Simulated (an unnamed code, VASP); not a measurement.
## TiO2: VASP beside the unnamed code

Wanted: the spread between two codes on one cell, functional and k mesh. The structure shown is the end of the unnamed-code relaxation below.

Program: the unnamed code. Level of theory: plane waves, with VASP 6.6.1 beside it; PBEsol. Results are calculated unless marked as measured.

**1. The structure**

The structure is tetragonal, space group P4_2/mnm (No. 136). Conventional cell: a = 4.607 Å, b = 4.607 Å, c = 2.910 Å, α = 90.00°, β = 90.00°, γ = 90.00°. Ti has 6 O at 1.93 to 1.98 Å nearest. Nearest to O lie 3 Ti at 1.93 to 1.98 Å. Farther neighbours and most contacts between anions are not listed.

**2. The unnamed code: relaxation, PBEsol**

The unnamed code runs on its PAW soft_1 files.

This run makes the geometry at which the two programs are then compared.

input.yaml

```yaml
crystal:
  lattice:
    - [4.60279429, 0.0, 0.0]
    - [0.0, 4.60279429, 0.0]
    - [0.0, 0.0, 2.90982384]
  atoms:
    - { symbol: Ti, position: [0.0, 0.0, 0.0] }
    - { symbol: Ti, position: [0.5, 0.5, 0.5] }
    - { symbol: O, position: [0.3044005, 0.3044005, 0.0] }
    - { symbol: O, position: [0.1955995, 0.8044005, 0.5] }
    - { symbol: O, position: [0.6955995, 0.6955995, 0.0] }
    - { symbol: O, position: [0.8044005, 0.1955995, 0.5] }
kpoints:
  mp_grid: { grid: [6, 6, 9] }
scf:
  occupations: { method: fermi_dirac, width: 0.02 }
hamiltonian:
  xc: pbesol
  pseudopotentials: { kind: paw, paw: { folder: soft_1 }, xc_functional: pbe }
basis:
  ecutwfc: 600
output:
  forces: true
  stress: true
relax:
  f_tol: 0.005
  max_steps: 70
  cell: { stress_tol: 0.02, p_target: 0, fix: [c, alpha, beta, gamma] }
```

Command:

```console
$ dft run input.yaml --threads 4 --pin off --max-ram 10240MiB --backend cpu --events-out ev --progress --plain --runs-dir out
```

Numbers of over 12 decimals in the logs are rounded to 6 here.

The program printed:

```text
Engine: dft, aarch64-unknown-linux-gnu
Pseudopotentials: kind: paw
Pseudopotential: Ti, paw, valence charge 12, recommended cutoff 420 eV (normal), soft_1/Ti.paw
Pseudopotential: O, paw, valence charge 6, recommended cutoff 420 eV (normal), soft_1/O.paw
Functional definition: PBEsol
  exchange = pbesol_x
  correlation = pbesol_c
Crystal: 6 atoms, lattice volume = 61.647 Å³
Basis set: ecut = 600 eV, 2063 PW (Γ), exchange–correlation on 80×80×48 points (8 copies of the dense FFT grid, shifted against one another)
Bands: 30, of which v1, the nominal top of the filled ones, is band 24 counted from 1 (23 counted from 0)
Symmetry: 16 space group operations
Space group: P42/mnm (ITA 136), of the structure as read, at distance tolerance 4.0e-5 Å
k-points: 50 of 324
Non-local potential: Ti, projectors of the file, l = 0: 3, l = 1: 2, l = 2: 3, l = 3: 1
Non-local potential: O, projectors of the file, l = 0: 2, l = 1: 2, l = 2: 1
PAW form: soft (Blöchl's): semilocal exchange-correlation on the pseudo side does not see the compensation charge
PAW frozen core: Ti, regenerated for the run's functional, and the local potential with it (the file was generated under x = pbe(κ = 0.804, μ = 0.219515), c = pbe(β = 0.066725))
PAW frozen core: O, regenerated for the run's functional, and the local potential with it (the file was generated under x = pbe(κ = 0.804, μ = 0.219515), c = pbe(β = 0.066725))
PAW one-centre angular grid: Ti, 590 points (default); XC on 64 Gauss nodes
PAW one-centre angular grid: O, 110 points (default); XC on 64 Gauss nodes
Initial density: superposition of atomic densities (chi_scale 0.1, normalization cell, long waves kept (reshape's long-wave potential 0.00 eV rms))
Initial wavefunctions: pseudopotential atomic-orbital guess
Functional: x = pbesol(κ = 0.804, μ = 0.123457), c = pbesol(β = 0.046)
SCF iter   1: F=—  HF=-7199.796674 eV  |F-HF|=—  |Δ(HF+E_count)|=         —  Δρ=5.57e-2  dr2=1.79e0  ethr=3.10e-3  ⟨swp⟩=5.8  Hψ=5277  notcnv=0
preconditioner: auto → Resta (q_TF=auto, 2.617 Å⁻¹)  ε∞=8.6  [insulator: Δε(μ)=1.975 eV  Ē_g=9.704 eV  σ=0.020 eV  W_gap=1.00  n_scr=18 (ndim 8)  ℏωp=26.8 eV  f_vac=0.000  D(μ)=0.00/eV (n_scr^D=0)  ε∞_Penn≈8.6]
SCF iter   2: F=—  HF=-7199.688208 eV  |F-HF|=—  |Δ(HF+E_count)|=   1.08e-1  Δρ=3.24e-2  dr2=5.92e-1  ethr=3.10e-3  ⟨swp⟩=2.0  Hψ=2125  notcnv=0  defer=75
SCF iter   3: F=—  HF=-7199.632958 eV  |F-HF|=—  |Δ(HF+E_count)|=   5.52e-2  Δρ=5.94e-3  dr2=2.80e-2  ethr=1.23e-3  ⟨swp⟩=2.2  Hψ=2374  notcnv=0  defer=75
SCF iter   4: F=—  HF=-7199.635435 eV  |F-HF|=—  |Δ(HF+E_count)|=   2.48e-3  Δρ=1.94e-3  dr2=2.86e-3  ethr=5.83e-5  ⟨swp⟩=2.4  Hψ=2361  notcnv=0  defer=75
SCF iter   5: F=—  HF=-7199.636606 eV  |F-HF|=—  |Δ(HF+E_count)|=   1.17e-3  Δρ=4.36e-4  dr2=1.07e-4  ethr=5.95e-6  ⟨swp⟩=2.0  Hψ=2228  notcnv=0  defer=75
SCF iter   6: F=—  HF=-7199.636670 eV  |F-HF|=—  |Δ(HF+E_count)|=   6.39e-5  Δρ=1.12e-4  dr2=8.19e-6  ethr=2.23e-7  ⟨swp⟩=2.0  Hψ=2253  notcnv=0  defer=75
SCF iter   7: F=—  HF=-7199.636709 eV  |F-HF|=—  |Δ(HF+E_count)|=   3.91e-5  Δρ=2.93e-5  dr2=5.27e-7  ethr=1.71e-8  ⟨swp⟩=2.1  Hψ=2111  notcnv=0  defer=75
SCF iter   8: F=-7199.636709 eV  HF=-7199.636709 eV  |F-HF|=6.28e-9  |Δ(HF+E_count)|=   2.76e-7  Δρ=4.81e-6  dr2=1.01e-8  ethr=2.08e-10  ⟨swp⟩=4.0  Hψ=4891  notcnv=0
SCF 1 converged in 8 iterations: F = -7199.636709 eV  dr2 = 1.01e-8
  greatest PAW one-centre occupation: 0.999 electrons in one spin orbital (limit 2), on the Ti atom at site 1 (counted from 0), in its partial waves of l = 0
relax step   1: F+E_penalty+E_count = -7199.63670945 eV  Δ(F+E_penalty+E_count) = +0.000e0 eV  max|allowed force component| = 2.578e-2 eV/Å  Δτ_max = 0.0000 Å  P = +1.843 GPa  Ω = 61.647 Å³  fix = [c, alpha, beta, gamma]  reactions: c +4.426 GPa  (8 SCF iters, dr2 threshold 1.00e-7 eV, accepted)
[...]
relax step   2: F+E_penalty+E_count = -7199.63697579 eV  Δ(F+E_penalty+E_count) = -2.663e-4 eV  max|allowed force component| = 7.977e-3 eV/Å  Δτ_max = 0.0008 Å  P = +1.438 GPa  Ω = 61.743 Å³  energy of the carried Pulay correction = -1.216e-5 eV  fix = [c, alpha, beta, gamma]  reactions: c +4.087 GPa  (4 SCF iters, dr2 threshold 6.00e-7 eV, accepted)
[...]
relax step   3: F+E_penalty+E_count = -7199.63698975 eV  Δ(F+E_penalty+E_count) = -1.396e-5 eV  max|allowed force component| = 1.056e-3 eV/Å  Δτ_max = 0.0003 Å  P = +1.320 GPa  Ω = 61.769 Å³  energy of the carried Pulay correction = -1.544e-5 eV  fix = [c, alpha, beta, gamma]  reactions: c +3.982 GPa  (5 SCF iters, dr2 threshold 3.26e-8 eV, accepted)
[...]
relax step   4: F+E_penalty+E_count = -7199.63700622 eV  Δ(F+E_penalty+E_count) = -1.647e-5 eV  max|allowed force component| = 1.053e-3 eV/Å  Δτ_max = 0.0000 Å  P = +1.320 GPa  Ω = 61.769 Å³  fix = [c, alpha, beta, gamma]  reactions: c +3.982 GPa  stress off target by 1.04e-2 GPa on what of the cell is left free  SCF on the basis re-selected at this cell (its energy is not comparable with the rows above)  (6 SCF iters)
basis re-selected at this cell: Δ(F+E_penalty+E_count) = -1.647e-5 eV, ΔP = +0.000 GPa vs the last step (what re-selecting the basis moved, of the pressure what is left beyond the Pulay correction that the steps carried, after the strain that the cell walked since its last selection, with what the two solves' SCF thresholds leave and, on support functions, any second-order correction that the steps lacked; it is no m [...]
SCF converged after 6 iterations
Free energy (F): -7199.637006 eV
Harris-Foulkes:  -7199.637006 eV  (|F-HF|=1.82e-12)
Internal energy: -7199.637006 eV  (E = F + TS)
E sigma→0 (E₀):  -7199.637006 eV
Fermi energy:    9.975728 eV
--- Per-component energies (eV) ---
  E_band       = -391.208040
  E_kinetic    = 1230.129436
  E_local      = -3184.557674  (includes V_loc(G=0)·N_el)
  E_nonlocal   = 327.570750
  E_hartree    = 1201.404251
  E_xc         = -514.795872
  E_vxc        = -654.900747  (∫ρ·V_xc dr)
  E_paw        = -2657.344027  (= ΣΔE_a)
  E_vpaw       = -512.259061  (= ΣTr[D̂ρ^β])
  E_aug_tail   = 0.000746  (compensation charges beyond the density's cutoff)
  E_ewald      = -3602.464535
  E_core_change = 0.419921  (= ΣΔE_core)
  E_smearing   = -0.000000  (= −TS)
  E_closure    = -0.000000  (closes the sum)
  Σ components = -7199.637006   (vs F -7199.637006, Δ=0.00e0)
--- Forces (eV/Å), atoms counted from 1 ---
  atom   1  Ti    -0.00000000    -0.00000000     0.00000000
  atom   2  Ti     0.00000000     0.00000000     0.00000000
  atom   3  O     -0.00105301    -0.00105301     0.00000000
  atom   4  O      0.00105301    -0.00105301     0.00000000
  atom   5  O      0.00105301     0.00105301     0.00000000
  atom   6  O     -0.00105301     0.00105301     0.00000000
  max |Σ_I F_I| component: 4.12e-18 eV/Å
--- Stress (GPa, compression-positive) ---
       -0.010436       0.000000       0.000000
        0.000000      -0.010436       0.000000
        0.000000       0.000000       3.981943
  P = ⅓ Tr σ = 1.3204 GPa (13.204 kbar)
--- Relaxed structure (3 steps of the walk, 3 accepted, 1 SCFs on fresh bases) ---
  F+E_penalty+E_count = -7199.63700622 eV   max|allowed force component| = 1.053e-3 eV/Å   (the final SCF, on the basis selected at the relaxed cell)
  cell:  # Å, volume = 61.7690 Å³
    - [4.607359, 0, 0.0]
    - [0, 4.607359, 0.0]
    - [0.0, 0.0, 2.90982384]
  atoms:
    - { symbol: Ti, position: [0, 0, 0.0] }
    - { symbol: Ti, position: [0.5, 0.5, 0.5] }
    - { symbol: O, position: [0.304219, 0.304219, 0.0] }
    - { symbol: O, position: [0.195781, 0.804219, 0.5] }
    - { symbol: O, position: [0.695781, 0.695781, 0.0] }
    - { symbol: O, position: [0.804219, 0.195781, 0.5] }
```

Together with a second run for the bands (not shown), it took 11 s on 4 threads of Arm Neoverse V2, shared host.

**3. VASP: single point, PBEsol, pair 1**

The same cell, functional, mesh and smearing now go to VASP, with its own data sets.

Lines of VASP's logs that name or quote its potential files are left out.

INCAR

```
SYSTEM = TiO2
PREC = Accurate
ENCUT = 600
EDIFF = 1E-06
NELM = 120
ISMEAR = -1
SIGMA = 0.02
LREAL = .FALSE.
ALGO = Normal
GGA = PS
NBANDS = 30
LASPH = .TRUE.
LORBIT = 11
LWAVE = .FALSE.
LCHARG = .FALSE.
ISIF = 2
GGA_COMPAT = .FALSE.
EFERMI = MIDGAP
KPAR = 2
```

POSCAR

```
TiO2
1.0
    4.6073592246      0.0000000000      0.0000000000
    0.0000000000      4.6073592246      0.0000000000
    0.0000000000      0.0000000000      2.9098238400
Ti O
2 4
Direct
    0.0000000000      0.0000000000      0.0000000000
    0.5000000000      0.5000000000      0.5000000000
    0.3042192062      0.3042192062      0.0000000000
    0.1957807938      0.8042192062      0.5000000000
    0.6957807938      0.6957807938      0.0000000000
    0.8042192062      0.1957807938      0.5000000000
```

KPOINTS

```
Automatic mesh
0
Gamma
6 6 9
0 0 0
```

PAW data sets: Ti_sv and O (PBE family, release 64).

Command:

```console
$ mpirun -np 2 vasp_std
```

The program printed:

```text
[banner, memory and clock lines left out]
running    2 mpi-ranks, on    1 nodes
 distrk:  each k-point on    1 cores,    2 groups
 distr:  one band on    1 cores,    1 groups

 POSCAR found type information on POSCAR TiO
 POSCAR found :  2 types and       6 ions
|                                                                             |
|               ----> ADVICE to this user running VASP <----                  |
|                                                                             |
|     You enforced a specific xc type in the INCAR file but a different       |
|     [... a line on the potential file left out ...]
|     I HOPE YOU KNOW WHAT YOU ARE DOING!                                     |
|                                                                             |

 LDA part: xc-table for (Slater+PW92), standard interpolation
 POSCAR, INCAR and KPOINTS ok, starting setup
 FFT: planning ... GRIDC
 FFT: planning ... GRID_SOFT
 FFT: planning ... GRID
 WAVECAR not read
 entering main loop
       N       E                     dE             d eps       ncg     rms          rms(c)
DAV:   1     0.705443688317E+03    0.70544E+03   -0.26975E+04  3000   0.208E+03
DAV:   2     0.492241357783E+02   -0.65622E+03   -0.62351E+03  3154   0.585E+02
DAV:   3    -0.670228568996E+02   -0.11625E+03   -0.11357E+03  4496   0.215E+02
DAV:   4    -0.722408886693E+02   -0.52180E+01   -0.52108E+01  4166   0.468E+01
DAV:   5    -0.724534814362E+02   -0.21259E+00   -0.21254E+00  4132   0.791E+00    0.318E+01
DAV:   6    -0.566169672575E+02    0.15837E+02   -0.94458E+01  3686   0.966E+01    0.117E+01
DAV:   7    -0.563198729547E+02    0.29709E+00   -0.13941E+01  3630   0.314E+01    0.855E+00
DAV:   8    -0.563301671238E+02   -0.10294E-01   -0.40036E+00  3532   0.203E+01    0.465E+00
DAV:   9    -0.560906445758E+02    0.23952E+00   -0.14233E+00  3546   0.116E+01    0.107E+00
DAV:  10    -0.561007768650E+02   -0.10132E-01   -0.10952E-01  3722   0.260E+00    0.500E-01
DAV:  11    -0.560969575461E+02    0.38193E-02   -0.16722E-02  3706   0.967E-01    0.735E-02
DAV:  12    -0.560971518059E+02   -0.19426E-03   -0.13567E-03  3336   0.401E-01    0.155E-01
DAV:  13    -0.560969451618E+02    0.20664E-03   -0.69559E-04  3688   0.263E-01    0.277E-02
DAV:  14    -0.560969450824E+02    0.79395E-07   -0.43504E-05  3910   0.565E-02    0.820E-03
DAV:  15    -0.560969458458E+02   -0.76344E-06   -0.51456E-06  3222   0.148E-02
   1 F= -.56096946E+02 E0= -.56096946E+02  d E =-.657244E-22
```

From OUTCAR (step 3):

```text
ion  position               nearest neighbor table
   1  0.000  0.000  0.000-   4 1.93   6 1.93   4 1.93   6 1.93   5 1.98   3 1.98
   2  0.500  0.500  0.500-   3 1.93   5 1.93   3 1.93   5 1.93   4 1.98   6 1.98
   3  0.304  0.304  0.000-   2 1.93   2 1.93   1 1.98
   4  0.196  0.804  0.500-   1 1.93   1 1.93   2 1.98
   5  0.696  0.696  0.000-   2 1.93   2 1.93   1 1.98
   6  0.804  0.196  0.500-   1 1.93   1 1.93   2 1.98

  LATTYP: Found a simple tetragonal cell.
 ALAT       =     4.6073592246
 C/A-ratio  =     0.6315600104

 Subroutine GETGRP returns: Found 16 space group operations
 (whereof  8 operations were pure point group operations)

The static configuration has the point symmetry D_2h.
 The point group associated with its full space group is D_4h.

 Found     50 irreducible k-points:

   k-points           NKPTS =     50   k-points in BZ     NKDIM =     50   number of bands    NBANDS=     30

   dimension x,y,z NGX =    40 NGY =   40 NGZ =   24
   dimension x,y,z NGXF=    80 NGYF=   80 NGZF=   48

   ENCUT  =  600.0 eV  44.10 Ry    6.64 a.u.   9.20  9.20  5.81*2*pi/ulx,y,z

   NELECT =      48.0000    total number of electrons

 k-points in reciprocal lattice and weights: Automatic mesh
   0.00000000  0.00000000  0.00000000       0.003
   0.16666667  0.00000000  0.00000000       0.012
   0.33333333  0.00000000  0.00000000       0.012
   0.50000000  0.00000000  0.00000000       0.006
   0.16666667  0.16666667  0.00000000       0.012
   0.33333333  0.16666667  0.00000000       0.025
   0.50000000  0.16666667  0.00000000       0.012
   0.33333333  0.33333333  0.00000000       0.012
   0.50000000  0.33333333  0.00000000       0.012
[...]
0.50000000  0.33333333  0.44444444       0.025
   0.50000000  0.50000000  0.44444444       0.006

 average (electrostatic) potential at core
       1 -75.8481       2 -75.8481       3 -69.2246       4 -69.2246       5 -69.2246
       6 -69.2246

 E-fermi :   5.7152

 k-point     1 :       0.0000    0.0000    0.0000
  band No.  band energies     occupation
    ...
     20       2.9262      2.00000
     21       4.1636      2.00000
     22       4.3361      2.00000
     23       4.3361      2.00000
     24       4.7829      2.00000
     25       6.6475      0.00000
     26       6.9066      0.00000
     27       7.2922      0.00000
     28       7.3844      0.00000
     29       7.3844      0.00000
    ...

 k-point     2 :       0.1667    0.0000    0.0000
  band No.  band energies     occupation
    ...
     20       2.9382      2.00000
     21       3.8208      2.00000
     22       3.9902      2.00000
     23       4.1133      2.00000
     24       4.6917      2.00000
     25       6.8054      0.00000
     26       7.1124      0.00000
     27       7.4938      0.00000
     28       7.4970      0.00000
     29       7.5360      0.00000
    ...

 k-point     3 :       0.3333    0.0000    0.0000
  band No.  band energies     occupation
    ...
     20       2.7360      2.00000
     21       3.0204      2.00000
     22       3.6116      2.00000
     23       3.8924      2.00000
     24       4.3885      2.00000
     25       7.1077      0.00000
     26       7.3500      0.00000
     27       7.7377      0.00000
     28       7.8086      0.00000
     29       7.9500      0.00000
    ...

  Total        0.1328833      0.1328833      1.7868525      0.0000000      0.0000000      0.0000000
  in kB        3.4467525      3.4467525     46.3477257      0.0000000      0.0000000      0.0000000
  external PRESSURE =      17.7470769 kB  Pullay stress =       0.0000000 kB

  energy-cutoff  :      600.00
  volume of cell :       61.77
      direct lattice vectors                 reciprocal lattice vectors
     4.607359225  0.000000000  0.000000000     0.217044070  0.000000000  0.000000000
     0.000000000  4.607359225  0.000000000     0.000000000  0.217044070  0.000000000
     0.000000000  0.000000000  2.909823840     0.000000000  0.000000000  0.343663416

 POSITION                                       TOTAL-FORCE (eV/Angst)
 -----------------------------------------------------------------------------------
      0.00000      0.00000      0.00000         0.000000     -0.000000      0.000000
      2.30368      2.30368      1.45491         0.000000     -0.000000      0.000000
      1.40165      1.40165      0.00000        -0.017860     -0.017860      0.000000
      0.90203      3.70533      1.45491         0.017860     -0.017860      0.000000
      3.20571      3.20571      0.00000         0.017860      0.017860      0.000000
      3.70533      0.90203      1.45491        -0.017860      0.017860      0.000000
 -----------------------------------------------------------------------------------
    total drift:                               -0.000000      0.000000     -0.000000

  FREE ENERGIE OF THE ION-ELECTRON SYSTEM (eV)
  ---------------------------------------------------
  free  energy   TOTEN  =       -56.0969458458 eV

  energy  without entropy=      -56.0969458458  energy(sigma->0) =      -56.09694585

 total charge
# of ion       s       p       d       tot
------------------------------------------
    1        2.229   6.317   1.750  10.296
    2        2.229   6.317   1.750  10.296
    3        1.565   3.490   0.000   5.054
    4        1.565   3.490   0.000   5.054
    5        1.565   3.490   0.000   5.054
    6        1.565   3.490   0.000   5.054
--------------------------------------------------
tot         10.716  26.593   3.500  40.809

[... 3 further parts left out ...]
```

The run ends at a pressure of 1.77 GPa, with forces up to 0.025 eV/Å.

**4. Differences**

Known differences besides the potentials themselves: the unnamed code makes its cores anew for this functional, VASP keeps those of its PBE data sets; the unnamed code's pressure holds a Pulay correction, VASP's none. Total energies have different zeros and are not compared.

The two programs side by side:

```tsv
quantity	unnamed code	VASP	difference
pressure (GPa)	1.32	1.77	-0.45
gap on the k mesh (eV)	1.895	1.865	+0.030
```

The largest component of a force difference here is 17 meV/Å. A gap on the mesh is an upper bound, since the band edges may lie between its points.

**5. The unnamed code: relaxation, PBEsol**

This run makes the geometry at which the two programs are then compared. The cell compared in this pair holds 62.34 Å³, against 61.77 Å³ for the pair before.

The structure compared here is the end of the unnamed-code relaxation.

Edit input.yaml of step 2 so:

```diff
@@ -2,5 +2,5 @@
   lattice:
-    - [4.60279429, 0.0, 0.0]
-    - [0.0, 4.60279429, 0.0]
-    - [0.0, 0.0, 2.90982384]
+    - [4.56835942, 0.0, 0.0]
+    - [0.0, 4.56835942, 0.0]
+    - [0.0, 0.0, 2.99800032]
   atoms:
```

Command:

```console
$ dft run input.yaml --threads 4 --pin off --max-ram 10240MiB --backend cpu --events-out ev --progress --plain --runs-dir out
```

The program printed:

```text
[...]
Crystal: 6 atoms, lattice volume = 62.568 Å³
Basis set: ecut = 600 eV, 2063 PW (Γ), exchange–correlation on 80×80×48 points (8 copies of the dense FFT grid, shifted against one another)
Bands: 30, of which v1, the nominal top of the filled ones, is band 24 counted from 1 (23 counted from 0)
Symmetry: 16 space group operations
[...]
k-points: 50 of 324
[...]
cell:  # Å, volume = 62.3381 Å³
    - [4.559960, 0, 0.0]
    - [0, 4.559960, 0.0]
    - [0.0, 0.0, 2.99800032]
  atoms:
    - { symbol: Ti, position: [0, 0, 0.0] }
    - { symbol: Ti, position: [0.5, 0.5, 0.5] }
    - { symbol: O, position: [0.304729, 0.304729, 0.0] }
    - { symbol: O, position: [0.195271, 0.804729, 0.5] }
    - { symbol: O, position: [0.695271, 0.695271, 0.0] }
    - { symbol: O, position: [0.804729, 0.195271, 0.5] }
[key lines of the parts left out:]
SCF converged after 8 iterations
Free energy (F): -7199.615871 eV
Fermi energy:    9.934913 eV
P = ⅓ Tr σ = -2.4300 GPa (-24.300 kbar)
```

Together with a second run for the bands (not shown), it took 11 s on 4 threads of Arm Neoverse V2, shared host.

(Continued in part 2 of 2.)

[Lines on the potential files, build, host, timing and source positions are cut from VASP's logs without a mark.]

[Logs are printed without paths, hosts, clocks, repeated set-up lines and the standing remarks that a program may print on its own settings, such as how far it seeks lower states.]

[Hosts, paths, dates, database ids (printed as entryN), source tags and the programs' standing remarks are cut or masked in the printed files.]

[VASP runs that did not converge can be left out without a line of their own.]
